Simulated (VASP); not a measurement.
A run of VASP 6.6.1:

INCAR

```
SYSTEM = GdMg3
ALGO = Normal
EDIFF = 1E-7
ENCUT = 520
GGA = PE
ISIF = 2
ISMEAR = -1
ISPIN = 2
LASPH = .True.
LCHARG = .False.
LMAXMIX = 6
LORBIT = 11
LREAL = .False.
LWAVE = .False.
MAGMOM = 7 0 0 0
NBANDS = 24
NELM = 150
PREC = Accurate
SIGMA = 0.025
```

KPOINTS

```
k-points
0
Gamma
  6 6 6
  0 0 0
```

POSCAR

```
GdMg3
1.0
    0.0000000000      3.6550000000      3.6550000000
    3.6550000000      0.0000000000      3.6550000000
    3.6550000000      3.6550000000      0.0000000000
Gd Mg
1 3
Direct
    0.0000000000      0.0000000000      0.0000000000
    0.5000000000      0.5000000000      0.5000000000
    0.2500000000      0.2500000000      0.2500000000
    0.7500000000      0.7500000000      0.7500000000
```

Potentials or basis: VASP PAW PBE potentials, release 64 (Gd, Mg).

Run with:

```sh
$ cat potpaw_PBE.64/Gd/POTCAR potpaw_PBE.64/Mg/POTCAR > POTCAR
$ mpirun -np 1 vasp_std > vasp.out
```

Hardware: 1 thread of Intel(R) Xeon(R) Platinum 8488C (Sapphire Rapids) (shared host).

**Question.** Estimate the wall time of this run.

**Answer.** Run time: 2.6 min on 1 thread of Intel(R) Xeon(R) Platinum 8488C (Sapphire Rapids), on a shared host, peak memory 0.32 GiB. Counts: scf iterations 37, k points 16.
